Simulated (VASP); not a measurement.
The system is SrMg.

```
Sr Mg
1.0
     2.04181    1.17884    5.52242
    -2.04181    1.17884    5.52242
     0.00000   -2.35768    5.52242
Sr Mg
1 1
Direct
  0.50000 0.50000 0.50000
  0.00000 0.00000 0.00000
```

The cell comes from a database or a generator and needn't be the stable form of this composition.

```yaml
Program: VASP 6.6.1
Task: relaxation of cell and atoms
Functional: MS2
Potentials_or_basis: VASP PAW PBE potentials, release 64 (Sr_sv, Mg)
Cutoff: 600 eV
k_mesh: 8 × 8 × 8
Occupations: methfessel-paxton, width 0.1 eV
Spin: no spin polarisation
```

At the start: pressure 0.2 GPa; volume 39.88 Å³/atom.

Question: Where does the relaxation end?

Answer: Over 7 steps the energy falls by 4.5 meV/atom and the volume is 40.00 Å³/atom (+0.3 %); space group R-3m (No. 166, to 0.05 Å).

Step by step:
| step | energy change (eV) | largest force (eV/Å) | pressure (GPa) | volume (Å³) |
| --- | --- | --- | --- | --- |
| 1 | 0.0000 | 0.0000 | 0.24 | 79.75 |
| 2 | -0.0045 | 0.0000 | 0.03 | 80.45 |
| 3 | -0.0070 | 0.0000 | -0.35 | 81.81 |
| 4 | -0.0073 | 0.0000 | -0.24 | 81.41 |
| 5 | -0.0086 | 0.0000 | -0.14 | 80.70 |
| 6 | -0.0089 | 0.0000 | -0.07 | 80.26 |
| 7 | -0.0089 | 0.0000 | 0.00 | 80.00 |

Final structure:
```
CELL_PARAMETERS angstrom
2.01610 1.16400 5.68192
-2.01610 1.16400 5.68192
0.00000 -2.32800 5.68192
ATOMIC_POSITIONS crystal
Sr 0.50000 0.50000 0.50000
Mg 0.00000 0.00000 0.00000
```

Caveat: the PAW data sets were made with another functional, which shifts forces and pressure a little.

The MS2 cell relaxation behind this (2 atoms in its input) needed 34 min (wall time) on one MPI rank of Intel Xeon Platinum 8488C (Sapphire Rapids). Launch command: `mpirun -np 1 vasp_std > vasp.out`. The host was shared with other jobs, which can slow a run.
